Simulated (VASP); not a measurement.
# Lattice of TaRu across functionals and dispersion corrections, part 2 of 3

Aim: relax TaRu at several levels and hold each cell against experiment. The start is a cell from a database of measured crystal structures.

VASP 6.6.1, plane waves and PAW; the level of theory is named at each step.

Still holding for the runs below: This run has no spin polarisation. Its electron count is odd, so without a moment it is a metal by construction. The k-mesh is coarse for a metal.

So far. Step 2 (Relaxation with PBEsol): It ends with forces that vanish by symmetry and a pressure of 0.02 GPa. The volume lies -2.0 % from that of the database's start, which holds the thermal and zero-point expansion of its experiment. The conventional cell has a = 3.037 and c = 3.359 Å.

## (3) Relaxation with LDA

This step: LDA; plane waves and PAW (Ta_pv, Ru_pv) (VASP 6.6.1).

LDA, the lowest rung, knows the local density alone.

Contents of INCAR:

```
SYSTEM = TaRu
PREC = Accurate
ENCUT = 520
EDIFF = 1E-06
NELM = 100
ISMEAR = -1
SIGMA = 0.05
LREAL = .FALSE.
ALGO = Normal
GGA = CA
NBANDS = 18
LASPH = .TRUE.
LORBIT = 11
LWAVE = .FALSE.
LCHARG = .FALSE.
KPAR = 2
IBRION = 2
NSW = 60
ISIF = 3
EDIFFG = -0.01
```

Contents of POSCAR:

```
TaRu
1.0
    3.0530000000      0.0000000000      0.0000000000
    0.0000000000      3.0530000000      0.0000000000
    0.0000000000      0.0000000000      3.3890000000
Ta Ru
1 1
Direct
    0.5000000000      0.5000000000      0.5000000000
    0.0000000000      0.0000000000      0.0000000000
```

Contents of KPOINTS:

```
Automatic mesh
0
Gamma
7 7 7
0 0 0
```

Potentials, in the order of the species: Ta_pv and Ru_pv (PBE family, release 64).

Started as:

```sh
$ mpirun -np 2 vasp_std
```

The program printed:

```text
[banner, memory and clock lines left out]
running    2 mpi-ranks, on    1 nodes
 distrk:  each k-point on    1 cores,    2 groups
 distr:  one band on    1 cores,    1 groups

 POSCAR found type information on POSCAR TaRu
 POSCAR found :  2 types and       2 ions
 [... a notice as in an earlier step ...]

 LDA part: xc-table for (Slater(with rela. corr.)+CA(PZ))
 , standard interpolation
 POSCAR, INCAR and KPOINTS ok, starting setup
 FFT: planning ... GRIDC
 FFT: planning ... GRID_SOFT
 FFT: planning ... GRID
 WAVECAR not read
 entering main loop
       N       E                     dE             d eps       ncg     rms          rms(c)
DAV:   1     0.218091989547E+03    0.21809E+03   -0.14396E+04  1440   0.143E+03
DAV:   2    -0.204727334673E+02   -0.23856E+03   -0.23484E+03  1698   0.420E+02
DAV:   3    -0.254890623423E+02   -0.50163E+01   -0.49558E+01  1636   0.621E+01
DAV:   4    -0.255413703075E+02   -0.52308E-01   -0.52271E-01  1610   0.596E+00
DAV:   5    -0.255424559656E+02   -0.10857E-02   -0.10856E-02  1710   0.738E-01    0.194E+01
DAV:   6    -0.243998631304E+02    0.11426E+01   -0.26913E+00  1508   0.146E+01    0.737E+00
DAV:   7    -0.243062807750E+02    0.93582E-01   -0.24139E+00  1488   0.872E+00    0.455E+00
DAV:   8    -0.241036590300E+02    0.20262E+00   -0.12370E+00  1492   0.687E+00    0.777E-01
DAV:   9    -0.240975431979E+02    0.61158E-02   -0.20141E-02  1558   0.119E+00    0.208E-01
DAV:  10    -0.240970466498E+02    0.49655E-03   -0.77996E-04  1816   0.252E-01    0.652E-02
DAV:  11    -0.240970476546E+02   -0.10047E-05   -0.11671E-04  1522   0.678E-02    0.224E-02
DAV:  12    -0.240970442266E+02    0.34279E-05   -0.24041E-05  1532   0.337E-02    0.275E-03
DAV:  13    -0.240970441938E+02    0.32804E-07   -0.66278E-07   782   0.581E-03
   1 F= -.24097044E+02 E0= -.24090539E+02  d E =-.240970E+02
 curvature:   0.00 expect dE= 0.000E+00 dE for cont linesearch  0.000E+00
 trial: gam= 0.00000 g(F)=  0.000E+00 g(S)=  0.252E+00 ort = 0.000E+00 (trialstep = 0.100E+01)
 search vector abs. value=  0.252E+00
 bond charge predicted
       N       E                     dE             d eps       ncg     rms          rms(c)
DAV:   1    -0.307311258611E+02   -0.66341E+01   -0.13571E+02  1444   0.129E+02    0.333E+01
DAV:   2    -0.273165484435E+02    0.34146E+01   -0.73075E+01  1466   0.637E+01    0.147E+01
DAV:   3    -0.241027869196E+02    0.32138E+01   -0.17172E+01  1482   0.309E+01    0.457E+00
DAV:   4    -0.238187190951E+02    0.28407E+00   -0.10315E+00  1512   0.972E+00    0.333E+00
DAV:   5    -0.238173917216E+02    0.13274E-02   -0.42886E-02  1608   0.185E+00    0.185E+00
DAV:   6    -0.238203454146E+02   -0.29537E-02   -0.22421E-02  1652   0.104E+00    0.154E-01
DAV:   7    -0.238203888140E+02   -0.43399E-04   -0.12841E-03  1792   0.291E-01    0.662E-02
DAV:   8    -0.238203518662E+02    0.36948E-04   -0.34050E-04  1610   0.121E-01    0.248E-02
DAV:   9    -0.238203511157E+02    0.75041E-06   -0.35786E-05  1606   0.398E-02    0.114E-02
DAV:  10    -0.238203502748E+02    0.84091E-06   -0.30913E-06  1268   0.122E-02
   2 F= -.23820350E+02 E0= -.23814879E+02  d E =0.276694E+00
[... from here on, the cycles between the ionic steps are left out ...]
   3 F= -.24130623E+02 E0= -.24124312E+02  d E =-.335788E-01
   4 F= -.24130686E+02 E0= -.24124383E+02  d E =-.336422E-01
   5 F= -.24130681E+02 E0= -.24124382E+02  d E =-.336364E-01
   6 F= -.24131055E+02 E0= -.24124849E+02  d E =-.373876E-03
   7 F= -.24131063E+02 E0= -.24124865E+02  d E =-.382249E-03
   8 F= -.24131063E+02 E0= -.24124868E+02  d E =-.382673E-03
   9 F= -.24131012E+02 E0= -.24124807E+02  d E =0.515210E-04
 trial-energy change:    0.000052  1 .order    0.000046   -0.000063    0.000156
 step:   0.2313(harm=  0.2564)  dis= 0.00000  next Energy=   -24.131072 (dE=-0.819E-05)
 bond charge predicted
       N       E                     dE             d eps       ncg     rms          rms(c)
DAV:   1    -0.241319715713E+02   -0.96061E-03   -0.17083E-02  1446   0.147E+00    0.291E-01
DAV:   2    -0.241320394959E+02   -0.67925E-04   -0.15845E-02  1492   0.801E-01    0.239E-01
DAV:   3    -0.241310954519E+02    0.94404E-03   -0.53896E-03  1498   0.452E-01    0.434E-02
DAV:   4    -0.241310695811E+02    0.25871E-04   -0.19081E-04  1498   0.123E-01    0.235E-02
DAV:   5    -0.241310710573E+02   -0.14761E-05   -0.33723E-06  1456   0.146E-02    0.112E-02
DAV:   6    -0.241310714358E+02   -0.37853E-06   -0.23396E-06  1394   0.106E-02
  10 F= -.24131071E+02 E0= -.24124874E+02  d E =-.811991E-05
 curvature:  -0.13 expect dE=-0.478E-07 dE for cont linesearch -0.365E-07
 trial: gam= 0.00000 g(F)=  0.169E-63 g(S)=  0.373E-06 ort =-0.452E-05 (trialstep = 0.755E+00)
 search vector abs. value=  0.373E-06
 reached required accuracy - stopping structural energy minimisation
```

The job ended after 28 s (2 MPI ranks of AMD EPYC 9R45, shared host; peak memory 0.26 GiB; 54 s of CPU time).

From OUTCAR (step 3):

```text
The static configuration has the point symmetry D_4h.

 Found     40 irreducible k-points:

   NELECT =      25.0000    total number of electrons

 E-fermi :   9.4921

 k-point     1 :       0.0000    0.0000    0.0000
  band No.  band energies     occupation
    ...
      8       3.3765      2.00000
      9       3.5835      2.00000
     10       7.0535      2.00000
     11       7.0535      2.00000
     12       7.9151      2.00000
     13       9.9988      0.00008
     14      11.3553      0.00000
     15      14.0210      0.00000
     16      14.1620      0.00000
     17      14.1620      0.00000
    ...

 k-point     2 :       0.1429    0.0000    0.0000
  band No.  band energies     occupation
    ...
      8       3.6682      2.00000
      9       3.9631      2.00000
     10       6.9652      2.00000
     11       7.2299      2.00000
     12       7.7959      2.00000
     13       9.9925      0.00009
     14      11.1337      0.00000
     15      12.3017      0.00000
     16      12.8338      0.00000
     17      13.7971      0.00000
    ...

  Total       -0.0027741     -0.0027741     -0.0002791      0.0000000      0.0000000     -0.0000000
  in kB       -0.1458147     -0.1458147     -0.0146697      0.0000000      0.0000000     -0.0000000
  external PRESSURE =      -0.1020997 kB  Pullay stress =       0.0000000 kB

  energy-cutoff  :      520.00
  volume of cell :       30.48
      direct lattice vectors                 reciprocal lattice vectors
     3.023234287  0.000000000 -0.000000000     0.330771586  0.000000000 -0.000000000
     0.000000000  3.023234287  0.000000000     0.000000000  0.330771586  0.000000000
     0.000000000  0.000000000  3.334915562     0.000000000 -0.000000000  0.299857667

 POSITION                                       TOTAL-FORCE (eV/Angst)
 -----------------------------------------------------------------------------------
      1.51162      1.51162      1.66746        -0.000000      0.000000      0.000000
      0.00000      0.00000     -0.00000         0.000000      0.000000      0.000000
 -----------------------------------------------------------------------------------
    total drift:                                0.000000      0.000000     -0.000000

  FREE ENERGIE OF THE ION-ELECTRON SYSTEM (eV)
  ---------------------------------------------------
  free  energy   TOTEN  =       -24.1310714358 eV

  energy  without entropy=      -24.1186773002  energy(sigma->0) =      -24.12487437

 total charge
# of ion       s       p       d       tot
------------------------------------------
    1        0.383   6.223   2.317   8.923
    2        0.408   6.293   6.115  12.816
--------------------------------------------------
tot          0.791  12.516   8.432  21.739

[... 8 parts as in an earlier step ...]

[... 5 further parts left out ...]
```

The PAW data sets were made with PBE, though LDA sets exist; this is a small mismatch.

Step by step:

| step | energy less that of the first step (eV) | largest force (eV/Å) | pressure (GPa) | volume (Å³) |
| --- | --- | --- | --- | --- |
| 1 | 0.0000 | 0.0000 | -9.45 | 31.59 |
| 2 | 0.2767 | 0.0000 | 36.62 | 27.52 |
| 3 | -0.0336 | 0.0000 | -0.41 | 30.53 |
| 4 | -0.0336 | 0.0000 | -0.05 | 30.49 |
| 5 | -0.0336 | 0.0000 | 0.14 | 30.47 |
| 6 | -0.0340 | 0.0000 | 0.15 | 30.47 |
| 7 | -0.0340 | 0.0000 | 0.18 | 30.47 |
| 8 | -0.0340 | 0.0000 | 0.17 | 30.46 |
| 9 | -0.0340 | 0.0000 | -0.40 | 30.53 |
| 10 | -0.0340 | 0.0000 | -0.01 | 30.48 |

| conventional cell, symmetrised | before | after | change |
| --- | --- | --- | --- |
| a (Å) | 3.053 | 3.023 | -1.0 % |
| b (Å) | 3.053 | 3.023 | -1.0 % |
| c (Å) | 3.389 | 3.335 | -1.6 % |
| volume (Å³/atom) | 15.79 | 15.24 | -3.5 % |

The relaxed structure:

```xyz
2
Lattice="3.0232 0.0000 0.0000 0.0000 3.0232 0.0000 0.0000 0.0000 3.3349" Properties=species:S:1:pos:R:3 pbc="T T T"
Ta    1.5116    1.5116    1.6675
Ru    0.0000    0.0000    0.0000
```

Numbers from this step:

```yaml
free_energy_toten: -24.13 eV
energy_at_zero_smearing: -24.12 eV
fermi_energy: 9.492 eV
pressure: -0.01021 GPa
scf_cycles_over_all_ionic_steps: 70
```

It ends at 15.24 Å³/atom, -3.5 % from the start, with -0.01 GPa left. The conventional cell has a = 3.023 and c = 3.335 Å.

## (4) Relaxation with PBE

This step: PBE; plane waves and PAW (Ta_pv, Ru_pv) (VASP 6.6.1).

PBE, the usual starting point, adds the gradient of the density.

Edit INCAR of step 3 so:

```diff
@@ -9,3 +9,3 @@
 ALGO = Normal
-GGA = CA
+GGA = PE
 NBANDS = 18
```

POSCAR is that of step 3.

KPOINTS is that of step 3.

Started as:

```sh
$ mpirun -np 2 vasp_std
```

The program printed:

```text
[banner, memory and clock lines left out]
running    2 mpi-ranks, on    1 nodes
[...]
LDA part: xc-table for (Slater+PW92), standard interpolation
 POSCAR, INCAR and KPOINTS ok, starting setup
[...]
entering main loop
       N       E                     dE             d eps       ncg     rms          rms(c)
DAV:   1     0.220677359812E+03    0.22068E+03   -0.14445E+04  1440   0.143E+03
DAV:   2    -0.177852528932E+02   -0.23846E+03   -0.23474E+03  1698   0.420E+02
DAV:   3    -0.227686925260E+02   -0.49834E+01   -0.49254E+01  1626   0.620E+01
DAV:   4    -0.228210362265E+02   -0.52344E-01   -0.52305E-01  1620   0.601E+00
[...]
DAV:  11    -0.216728547224E+02    0.29630E-05   -0.18752E-05  1654   0.329E-02    0.155E-02
DAV:  12    -0.216728540855E+02    0.63691E-06   -0.10275E-05  1512   0.198E-02    0.569E-03
DAV:  13    -0.216728531807E+02    0.90479E-06   -0.24692E-07   728   0.425E-03
   1 F= -.21672853E+02 E0= -.21666557E+02  d E =-.216729E+02
[... from here on, the cycles between the ionic steps are left out ...]
   2 F= -.21649368E+02 E0= -.21642857E+02  d E =0.234854E-01
   3 F= -.21676696E+02 E0= -.21670350E+02  d E =-.384243E-02
   4 F= -.21676696E+02 E0= -.21670350E+02  d E =-.384267E-02
   5 F= -.21676712E+02 E0= -.21670376E+02  d E =-.161547E-04
 trial-energy change:   -0.000016  1 .order   -0.000016   -0.000025   -0.000007
 step:   1.1700(harm=  1.1700)  dis= 0.00000  next Energy=   -21.676713 (dE=-0.175E-04)
 reached required accuracy - stopping structural energy minimisation
```

Elapsed: 18 s, on 2 MPI ranks; peak memory 0.28 GiB.

From OUTCAR (step 4):

```text
  Total        0.0078388      0.0078388     -0.0043029      0.0000000      0.0000000      0.0000000
  in kB        0.3928232      0.3928232     -0.2156276      0.0000000      0.0000000      0.0000000
  external PRESSURE =       0.1900063 kB  Pullay stress =       0.0000000 kB

 POSITION                                       TOTAL-FORCE (eV/Angst)
 -----------------------------------------------------------------------------------
      1.53348      1.53348      1.69948        -0.000000      0.000000      0.000000
      3.06697      0.00000     -0.00000         0.000000      0.000000      0.000000
 -----------------------------------------------------------------------------------
    total drift:                                0.000000      0.000000     -0.000000

  FREE ENERGIE OF THE ION-ELECTRON SYSTEM (eV)
  ---------------------------------------------------
  free  energy   TOTEN  =       -21.6767120103 eV

  energy  without entropy=      -21.6640409533  energy(sigma->0) =      -21.67037648

[... 2 parts as in an earlier step ...]

[... 2 further parts left out ...]
[key lines of the parts left out:]
E-fermi :   9.1564
```

Step by step:

| step | energy less that of the first step (eV) | largest force (eV/Å) | pressure (GPa) | volume (Å³) |
| --- | --- | --- | --- | --- |
| 1 | 0.0000 | 0.0000 | 3.20 | 31.59 |
| 2 | 0.0235 | 0.0000 | -7.88 | 33.05 |
| 3 | -0.0038 | 0.0000 | -0.04 | 31.98 |
| 4 | -0.0038 | 0.0000 | 0.01 | 31.97 |
| 5 | -0.0039 | 0.0000 | 0.02 | 31.97 |

| conventional cell, symmetrised | before | after | change |
| --- | --- | --- | --- |
| a (Å) | 3.053 | 3.067 | +0.5 % |
| b (Å) | 3.053 | 3.067 | +0.5 % |
| c (Å) | 3.389 | 3.399 | +0.3 % |
| volume (Å³/atom) | 15.79 | 15.99 | +1.2 % |

Final coordinates:

```cif
data_structure
_symmetry_space_group_name_H-M 'P 1'
_symmetry_Int_Tables_number 1
_cell_length_a 3.0670
_cell_length_b 3.0670
_cell_length_c 3.3990
_cell_angle_alpha 90.000
_cell_angle_beta 90.000
_cell_angle_gamma 90.000
_cell_volume 31.97
loop_
_atom_site_label
_atom_site_type_symbol
_atom_site_fract_x
_atom_site_fract_y
_atom_site_fract_z
_atom_site_occupancy
Ta1 Ta 0.50000 0.50000 0.50000 1
Ru2 Ru 0.00000 0.00000 0.00000 1
```

It ends at 15.99 Å³/atom, +1.2 % from the start, with 0.02 GPa left. The conventional cell has a = 3.067 and c = 3.399 Å.

## (5) Relaxation with r2SCAN

This step: r2SCAN; plane waves and PAW (Ta_pv, Ru_pv) (VASP 6.6.1).

r2SCAN adds the kinetic-energy density, costs more than a GGA and is run with LASPH.

Edit INCAR of step 4 so:

```diff
@@ -9,5 +9,5 @@
 ALGO = Normal
-GGA = PE
+METAGGA = R2SCAN
+LASPH = .TRUE.
 NBANDS = 18
-LASPH = .TRUE.
 LORBIT = 11
```

POSCAR is that of step 4.

KPOINTS is that of step 4.

Started as:

```sh
$ mpirun -np 2 vasp_std
```

The program printed:

```text
[banner, memory and clock lines left out]
running    2 mpi-ranks, on    1 nodes
[...]
[... a notice as in an earlier step ...]

 LDA part: xc-table for (None), standard interpolation
 POSCAR, INCAR and KPOINTS ok, starting setup
[...]
entering main loop
       N       E                     dE             d eps       ncg     rms          rms(c)
DAV:   1     0.168731034218E+03    0.16873E+03   -0.14802E+04  1440   0.147E+03
DAV:   2    -0.778839685090E+02   -0.24662E+03   -0.24276E+03  1690   0.433E+02
DAV:   3    -0.831864018138E+02   -0.53024E+01   -0.52385E+01  1664   0.649E+01
DAV:   4    -0.832480410146E+02   -0.61639E-01   -0.61567E-01  1722   0.644E+00
[...]
DAV:  12    -0.747240138444E+02    0.43556E-04   -0.66502E-05  1646   0.834E-02    0.149E-02
DAV:  13    -0.747240101651E+02    0.36793E-05   -0.15986E-06  1382   0.107E-02    0.267E-03
DAV:  14    -0.747240111550E+02   -0.98990E-06   -0.17225E-07   822   0.358E-03
   1 F= -.74724011E+02 E0= -.74718214E+02  d E =-.747240E+02
[... from here on, the cycles between the ionic steps are left out ...]
   2 F= -.74723810E+02 E0= -.74718007E+02  d E =0.200862E-03
   3 F= -.74724075E+02 E0= -.74718275E+02  d E =-.633773E-04
   4 F= -.74724099E+02 E0= -.74718287E+02  d E =-.244041E-04
 trial-energy change:   -0.000024  1 .order   -0.000026   -0.000063    0.000010
 step:   0.7462(harm=  0.7462)  dis= 0.00000  next Energy=   -74.724101 (dE=-0.270E-04)
 reached required accuracy - stopping structural energy minimisation
```

The job ended after 66 s (2 MPI ranks; peak memory 0.28 GiB; 2.2 min of CPU time).

Parts of OUTCAR (step 5):

```text
  Total       -0.0015818     -0.0015818      0.0086255      0.0000000      0.0000000     -0.0000000
  in kB       -0.0803358     -0.0803358      0.4380666      0.0000000      0.0000000     -0.0000000
  external PRESSURE =       0.0924650 kB  Pullay stress =       0.0000000 kB

 POSITION                                       TOTAL-FORCE (eV/Angst)
 -----------------------------------------------------------------------------------
      1.52694      1.52694      1.69130        -0.000000      0.000000      0.000000
      0.00000      0.00000      0.00000         0.000000     -0.000000      0.000000
 -----------------------------------------------------------------------------------
    total drift:                                0.000000      0.000000     -0.000000

  FREE ENERGIE OF THE ION-ELECTRON SYSTEM (eV)
  ---------------------------------------------------
  free  energy   TOTEN  =       -74.7240989365 eV

  energy  without entropy=      -74.7124755437  energy(sigma->0) =      -74.71828724

[... 2 parts as in an earlier step ...]

[... 2 further parts left out ...]
[key lines of the parts left out:]
E-fermi :   9.2753
```

(Part 2 of 3 ends here.)

[Lines on the potential files, build, host, timing and source positions are cut from VASP's logs without a mark.]

[Logs are printed without paths, hosts, clocks, repeated set-up lines and the standing remarks that a program may print on its own settings, such as how far it seeks lower states.]

[Hosts, paths, dates, database ids (printed as entryN), source tags and the programs' standing remarks are cut or masked in the printed files.]

[A measured line is paired with the nearest computed mode of its activity, which favours agreement.]

[In band tables of VASP the shares of atoms and orbitals are scaled to a sum of 1 inside the atoms' spheres.]
